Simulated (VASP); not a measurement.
# Hf3TaSi4O16 (a cell with a defect) in VASP: settings compared, part 2 of 2

VASP 6.6.1.

### Step 5. Single point, PBE

File INCAR:

```
  ALGO = Normal
  EDIFF = 1E-6
  ENCUT = 520
  GGA = PE
  GGA_COMPAT = False
  ISIF = 2
  ISMEAR = -1
  LASPH = True
  LCHARG = False
  LREAL = False
  LWAVE = False
  NBANDS = 94
  NELECT = 152.0
  NELM = 120
  PREC = Accurate
  SIGMA = 0.01
```

File KPOINTS:

```
k-points
0
Gamma
  1 1 1
```

File POSCAR:

```
Hf3TaSi4O16
1.0
    6.6465279248      0.0000000000      0.0000000000
    0.0000000000      6.6465279248      0.0000000000
    0.0000000000      0.0000000000      6.0147349639
Hf Ta Si O
3 1 4 16
Direct
    0.0003873005     -0.0003053295     -0.0021435864
    0.0009180026      0.4990986893      0.2436358169
    0.5009678480     -0.0008355978      0.7520471896
    0.4996286319      0.5004590283      0.4978468692
    0.0003396715      0.4996606204      0.7461490011
    0.5004196685     -0.0002365216      0.2495365974
    0.0008292193     -0.0007529853      0.4978461311
    0.5007277874      0.4993420679     -0.0021547588
    0.0015258592      0.8143433257      0.3160539000
    0.5014147565      0.3217225482      0.8064861763
    0.1908755051      0.5001381140      0.5660756252
    0.6835966912     -0.0002300321      0.0676853375
    0.3180978125      0.0003092889      0.0666482267
    0.8110402789      0.5003875744      0.5650289849
    0.0013040732      0.1852385487      0.3172548467
    0.5010377298      0.6775883086      0.8071864958
    0.3224971767      0.4990550458      0.1885099050
    0.8148490226     -0.0012204526      0.6784456911
   -0.0002117801      0.6819779565      0.9290436815
    0.4997028013      0.1890534317      0.4306532202
    0.0002990522      0.3164803296      0.9280001505
    0.4999408117      0.8092258629      0.4296230981
    0.1857362391     -0.0014752155      0.6796193861
    0.6783688519      0.4986289072      0.1891880434
```

Potentials or basis: VASP PAW PBE potentials, release 64 (Hf_pv, Ta_pv, Si, O).

Started as:

```
> cat potpaw_PBE.64/Hf_pv/POTCAR potpaw_PBE.64/Ta_pv/POTCAR potpaw_PBE.64/Si/POTCAR potpaw_PBE.64/O/POTCAR > POTCAR
> mpirun -np 1 vasp_gam > vasp.out
```

OUTCAR:

```text
EDIFF = 1E-6
   ENCUT = 520
   GGA = PE
   ISIF = 2
   ISMEAR = -1
   LASPH = True
   LREAL = False
   NELECT = 152.0
   NELM = 120
   PREC = Accurate

 ion  position               nearest neighbor table
   1  0.000  1.000  0.998-  21 2.15  12 2.15  13 2.15  19 2.15   9 2.28  23 2.28  15 2.28  18 2.28
                             7 3.01   7 3.01   2 3.63   3 3.63   3 3.64   2 3.64
   2  0.001  0.499  0.244-  15 2.13   9 2.14  17 2.16  24 2.17  19 2.25  21 2.25  14 2.31  11 2.31
                             5 2.99   5 3.02   1 3.63   1 3.64   4 3.65   4 3.67
   3  0.501  0.999  0.752-  18 2.13  23 2.14  16 2.16  10 2.17  13 2.25  12 2.25  20 2.31  22 2.31
                             6 2.99   6 3.02   1 3.63   1 3.64   4 3.65   4 3.67
   4  0.500  0.500  0.498-  11 2.09  22 2.09  20 2.11  14 2.11  17 2.20  16 2.20  10 2.20  24 2.20
                             8 3.01   8 3.01   3 3.65   2 3.65   2 3.67   3 3.67
   5  0.000  0.500  0.746-  19 1.64  21 1.64  14 1.66  11 1.67   2 2.99   2 3.02
   6  0.500  1.000  0.250-  13 1.64  12 1.64  20 1.66  22 1.67   3 2.99   3 3.02
   7  0.001  0.999  0.498-  23 1.64   9 1.64  18 1.65  15 1.65   1 3.01   1 3.01
   8  0.501  0.499  0.998-  17 1.65  10 1.65  24 1.65  16 1.65   4 3.01   4 3.01
   9  0.002  0.814  0.316-   7 1.64   2 2.14   1 2.28
  10  0.501  0.322  0.806-   8 1.65   3 2.17   4 2.20
  11  0.191  0.500  0.566-   5 1.67   4 2.09   2 2.31
  12  0.684  1.000  0.068-   6 1.64   1 2.15   3 2.25
  13  0.318  0.000  0.067-   6 1.64   1 2.15   3 2.25
  14  0.811  0.500  0.565-   5 1.66   4 2.11   2 2.31
[... 8 lines left out ...]
  23  0.186  0.999  0.680-   7 1.64   3 2.14   1 2.28
  24  0.678  0.499  0.189-   8 1.65   2 2.17   4 2.20

  LATTYP: Found a simple tetragonal cell.
 ALAT       =     6.6465279248
 C/A-ratio  =     0.9049439094

  Lattice vectors:

 A1 = (   6.6465279248,   0.0000000000,   0.0000000000)
 A2 = (   0.0000000000,   6.6465279248,   0.0000000000)
 A3 = (   0.0000000000,   0.0000000000,   6.0147349639)

Analysis of symmetry for initial positions (statically):
=====================================================================
 Subroutine PRICEL returns:
 Original cell was already a primitive cell.

 Routine SETGRP: Setting up the symmetry group for a
 simple tetragonal supercell.

 Subroutine GETGRP returns: Found  1 space group operations
 (whereof  1 operations were pure point group operations)
 out of a pool of 16 trial point group operations.

The static configuration has the point symmetry C_1 .

Analysis of symmetry for dynamics (positions and initial velocities):
=====================================================================
 Subroutine PRICEL returns:
 Original cell was already a primitive cell.

 Routine SETGRP: Setting up the symmetry group for a
 simple tetragonal supercell.

 Subroutine GETGRP returns: Found  1 space group operations
 (whereof  1 operations were pure point group operations)
 out of a pool of 16 trial point group operations.

The dynamic configuration has the point symmetry C_1 .

 Subroutine INISYM returns: Found  1 space group operations
 (whereof  1 operations are pure point group operations),
 and found     1 'primitive' translations

----------------------------------------------------------------------------------------
[... 89 lines left out ...]

 Found      1 irreducible k-points:

 Following reciprocal coordinates:
            Coordinates               Weight
  0.000000  0.000000  0.000000      1.000000
   k-points           NKPTS =      1   k-points in BZ     NKDIM =      1   number of bands    NBANDS=     94
   number of dos      NEDOS =    301   number of ions     NIONS =     24
   total plane-waves  NPLWV = 120000
   dimension x,y,z NGX =    50 NGY =   50 NGZ =   48
   dimension x,y,z NGXF=   100 NGYF=  100 NGZF=   96
   ions per type =               3   1   4  16
   NGX,Y,Z   is equivalent  to a cutoff of  12.51, 12.51, 13.27 a.u.
   NGXF,Y,Z  is equivalent  to a cutoff of  25.01, 25.01, 26.53 a.u.
 SYSTEM =  unknown system
   PREC   = accura    normal or accurate (medium, high low for compatibility)
   ISTART =      0    job   : 0-new  1-cont  2-samecut
   ICHARG =      2    charge: 1-file 2-atom 10-const
   ISPIN  =      1    spin polarized calculation?
   LNONCOLLINEAR =      F non collinear calculations
   LSORBIT =      F    spin-orbit coupling
   LASPH  =      T    aspherical Exc in radial PAW
   ENCUT  =  520.0 eV  38.22 Ry    6.18 a.u.  12.36 12.36 11.18*2*pi/ulx,y,z
   NELM   =    120;   NELMIN=  2; NELMDL= -5     # of ELM steps
   EDIFF  = 0.1E-05   stopping-criterion for ELM
   LREAL  =      F    real-space projection
   EDIFFG = 0.1E-04   stopping-criterion for IOM
   NSW    =      0    number of steps for IOM
   IBRION =     -1    ionic relax: 0-MD 1-quasi-New 2-CG
   NFREE  =      0    steps in history (QN), initial steepest desc. (CG)
   ISIF   =      2    stress and relaxation
   ISYM   =      2    0-nonsym 1-usesym 2-fastsym
   POTIM  = 0.5000    time-step for ionic-motion
   TEBEG  =    0.0;   TEEND  =   0.0 temperature during run
   PSTRESS=    0.0 pullay stress
   NELECT =     152.0000    total number of electrons
   NUPDOWN=      -1.0000    fix difference up-down
   EMIN   =  10.00;   EMAX   =-10.00  energy-range for DOS
   EFERMI =   0.00;   METHOD = LEGACY
   ISMEAR =    -1;   SIGMA  =   0.01  broadening in eV -4-tet -1-fermi 0-gaus
   EFERMI_NEDOS =   21; number of points for ismear=-14 and -15
   IALGO  =     38    algorithm
   IMIX   =      4    mixing-type and parameters
     AMIX     =   0.40;   BMIX     =  1.00
     AMIX_MAG =   1.60;   BMIX_MAG =  1.00
  volume/ion in A,a.u.               =      11.07        74.71
  Fermi-wavevector in a.u.,A,eV,Ry     =   1.359004  2.568145 25.128478  1.846891
  Thomas-Fermi vector in A             =   2.485789
   LORBIT       =      0    0 simple, 1 ext, 2 COOP (PROOUT), +10 PAW based schemes
   GGA     = PE    functional components
   LHFCALC =     F    Hartree Fock is set to
   AEXX    =    0.0000 exact exchange contribution
   IVDW    =     0    specifies the selected vdW correction
   LEPSILON=     F    determine dielectric tensor
   LRPA    =     F    only Hartree local field effects (RPA)
 non-spin polarized calculation
  energy-cutoff  :      520.00
  volume of cell :      265.71
 maximum number of plane-waves:      3592
 NGX is ok and might be reduce to    50
   NGX = 25   NGY = 25   NGZ = 23

 number of electron     151.9999959 magnetization

 Free energy of the ion-electron system (eV)
  ---------------------------------------------------
  ext. energy  EPLUGINS =         0.00000000
  ---------------------------------------------------
  free energy    TOTEN  =      -218.49422499 eV

  energy without entropy =     -218.49422499  energy(sigma->0) =     -218.49422499

 E-fermi :   3.4917     XC(G=0): -10.9002

 val. band max:        3.1131380661   @ k =   0.0000   0.0000   0.0000
 cond. band min:       6.7995690534   @ k =   0.0000   0.0000   0.0000
 fundamental gap:      3.6864309873
 Fermi energy:         3.4916544254

 k-point     1 :       0.0000    0.0000    0.0000
  band No.  band energies     occupation
      1     -32.0201      2.00000
      2     -32.0197      2.00000
      3     -31.9976      2.00000
      4     -26.4604      2.00000
      5     -26.4595      2.00000
      6     -26.4508      2.00000
[... 80 lines left out ...]
     87       9.4544      0.00000
     88       9.7756      0.00000
 [bands above 88 left out]

------------------------ aborting loop because EDIFF is reached ----------------------------------------

  FORCE on cell =-STRESS in cart. coord.  units (eV):
  Direction    XX          YY          ZZ          XY          YZ          ZX
  --------------------------------------------------------------------------------------
  -------------------------------------------------------------------------------------
  Total      -18.9944784    -18.9959819    -11.1454063      0.0028782      0.1727127      0.1699392
  in kB     -114.5333045   -114.5423703    -67.2048050      0.0173551      1.0414265      1.0247030
  external PRESSURE =     -98.7601599 kB  Pullay stress =       0.0000000 kB

 VOLUME and BASIS-vectors are now :
 -----------------------------------------------------------------------------
  energy-cutoff  :      520.00
  volume of cell :      265.71
      direct lattice vectors                 reciprocal lattice vectors
     6.646527925  0.000000000  0.000000000     0.150454495  0.000000000  0.000000000
     0.000000000  6.646527925  0.000000000     0.000000000  0.150454495  0.000000000
     0.000000000  0.000000000  6.014734964     0.000000000  0.000000000  0.166258365

 POSITION                                       TOTAL-FORCE (eV/Angst)
 -----------------------------------------------------------------------------------
      0.00257      6.64450      6.00184         0.028306     -0.029240     -0.001382
      0.00610      3.31727      1.46540        -0.058511      0.035421     -0.189484
      3.32970      6.64097      4.52336        -0.034085      0.057772      0.189490
      3.32080      3.32631      2.99442         0.093899     -0.093191     -0.000418
      0.00226      3.32101      4.48789        -0.021235      0.014633     -0.054714
      3.32605      6.64496      1.50090        -0.014207      0.018687      0.055204
[... 16 lines left out ...]
      1.23450      6.63672      4.08773         0.213359      0.009617     -0.536585
      4.50880      3.31415      1.13792         0.404173      0.017422     -0.539335
 -----------------------------------------------------------------------------------
    total drift:                                0.001304     -0.001500      0.001020

  FREE ENERGIE OF THE ION-ELECTRON SYSTEM (eV)
  ---------------------------------------------------
  free  energy   TOTEN  =      -218.4942249942 eV

  energy  without entropy=     -218.4942249942  energy(sigma->0) =     -218.49422499
```

Wall time 35 s (1 thread of Intel Xeon 8481C, shared host); peak memory 0.33 GiB.

Results:

```yaml
Free_energy: -218.4942 eV
Largest_force: 0.709 eV/Å
```

Forces in eV/Å, atoms in the order of the input:
```
Hf   0.028 -0.029 -0.001
Hf  -0.059  0.035 -0.189
Hf  -0.034  0.058  0.189
Ta   0.094 -0.093  0.000
Si  -0.021  0.015 -0.055
Si  -0.014  0.019  0.055
Si  -0.002  0.001  0.000
Si   0.036 -0.034  0.000
O   -0.009 -0.212  0.538
O   -0.017 -0.406  0.539
O    0.094 -0.007  0.701
O    0.196 -0.005  0.473
O   -0.201 -0.014  0.480
O   -0.114 -0.013  0.677
O   -0.007  0.184  0.537
O   -0.013  0.429  0.545
O   -0.430  0.013 -0.545
O   -0.186  0.007 -0.537
O    0.015  0.201 -0.480
O    0.013  0.115 -0.676
O    0.006 -0.196 -0.473
O    0.007 -0.094 -0.702
O    0.213  0.010 -0.537
O    0.404  0.017 -0.539
```

Levels at points of the mesh, in eV from the Fermi level:
```csv
k point,band 73,band 74,band 75,band 76,band 77,band 78,band 79,band 80
"(0.00, 0.00, 0.00)",-0.90,-0.89,-0.88,-0.38,3.31,4.13,4.14,4.50
```

Caveat: the k points lie up to 1.04 Å⁻¹ apart, too coarse for converged energies, forces and pressures; the cell carries a net charge on a neutralising background, which shifts energy and pressure; the cell is charged against a uniform background, so pressure and absolute levels hang on convention; spin-orbit coupling is left out, which moves the levels of the heavy elements.

### Step 6. Single point, PBE

File INCAR:

```
PREC = Accurate ; ENCUT = 520
EDIFF = 1E-6 ; ISMEAR = -1
SIGMA = 0.01 ; LREAL = False
LASPH = True ; NELM = 120
ALGO = Normal ; ISIF = 2
LWAVE = False ; LCHARG = False
GGA = PE ; NELECT = 154.0
NBANDS = 94 ; GGA_COMPAT = False
```

File KPOINTS:

```
Automatic mesh
0
Gamma
  1 1 1
```

File POSCAR:

```
Hf3TaSi4O16
1.0
    6.6465279248      0.0000000000      0.0000000000
    0.0000000000      6.6465279248      0.0000000000
    0.0000000000      0.0000000000      6.0147349639
Hf Ta Si O
3 1 4 16
Direct
   -0.0007176982      0.0017836296      0.0006424697
   -0.0002332169      0.4992866131      0.2571329399
    0.5017228010      0.0011663131      0.7440769852
    0.4989936201      0.5018979929      0.5007303305
   -0.0014097271      0.5018286936      0.7503580206
    0.4993103538      0.0023362574      0.2509530733
    0.0026081475     -0.0015548900      0.5006232070
    0.5003615413      0.5005181300      0.0006657078
    0.0041429668      0.8172445606      0.3174209930
    0.5016868888      0.3197954916      0.8149444067
    0.1819354222      0.5016258143      0.5708846728
    0.6841075723      0.0030793868      0.0695744309
    0.3174046743      0.0034506973      0.0664807847
    0.8177119677      0.5041406153      0.5668484417
    0.0028910720      0.1825334358      0.3211588990
    0.5024815542      0.6837821770      0.8181740577
    0.3169832736      0.4985296292      0.1830354133
    0.8186238064     -0.0016705045      0.6802127701
   -0.0027667107      0.6838318997      0.9347578381
    0.4968005257      0.1832915381      0.4344472390
   -0.0020775860      0.3170349700      0.9316996433
    0.4996323235      0.8190406033      0.4305872443
    0.1838143505     -0.0031383214      0.6837750559
    0.6810571195      0.4991051321      0.1864151114
```

Potentials or basis: VASP PAW PBE potentials, release 64 (Hf_pv, Ta_pv, Si, O).

Started as:

```
> cat potpaw_PBE.64/Hf_pv/POTCAR potpaw_PBE.64/Ta_pv/POTCAR potpaw_PBE.64/Si/POTCAR potpaw_PBE.64/O/POTCAR > POTCAR
> mpirun -np 1 vasp_gam > vasp.out
```

It took 86 s on 1 thread of Intel Xeon (Emerald Rapids), shared host; peak memory 0.33 GiB.

It converged, with:

```
Free energy   : -203.0670 eV
Largest force : 0.685 eV/Å
```

Forces in eV/Å, atoms in the order of the input:
```
Hf   0.146 -0.142 -0.002
Hf  -0.007  0.094 -0.134
Hf  -0.087  0.004  0.143
Ta   0.029 -0.024 -0.004
Si  -0.007  0.003  0.224
Si   0.003  0.007 -0.221
Si   0.019 -0.017  0.001
Si  -0.004  0.001  0.002
O   -0.027 -0.201  0.563
O    0.011 -0.217  0.465
O   -0.129 -0.041  0.583
O    0.165  0.021  0.617
O   -0.162  0.004  0.629
O    0.165 -0.025  0.650
O   -0.037  0.310  0.484
O   -0.042  0.197  0.405
O   -0.187  0.044 -0.404
O   -0.319  0.037 -0.489
O   -0.001  0.145 -0.631
O    0.025 -0.178 -0.661
O   -0.020 -0.169 -0.609
O    0.043  0.134 -0.592
O    0.208  0.025 -0.555
O    0.216 -0.009 -0.465
```

Levels at points of the mesh, in eV from the Fermi level:
```tsv
k point	band 73	band 74	band 75	band 76	band 77	band 78	band 79	band 80	band 81	band 82
(0.00, 0.00, 0.00)	-6.17	-6.17	-6.12	-5.58	-0.14	0.14	0.15	0.25	0.26	0.35
```

Caveat: the k points lie up to 1.04 Å⁻¹ apart, too coarse for converged energies, forces and pressures; the cell carries a net charge on a neutralising background, which shifts energy and pressure; the cell is charged against a uniform background, so pressure and absolute levels hang on convention; spin-orbit coupling is left out, which moves the levels of the heavy elements.
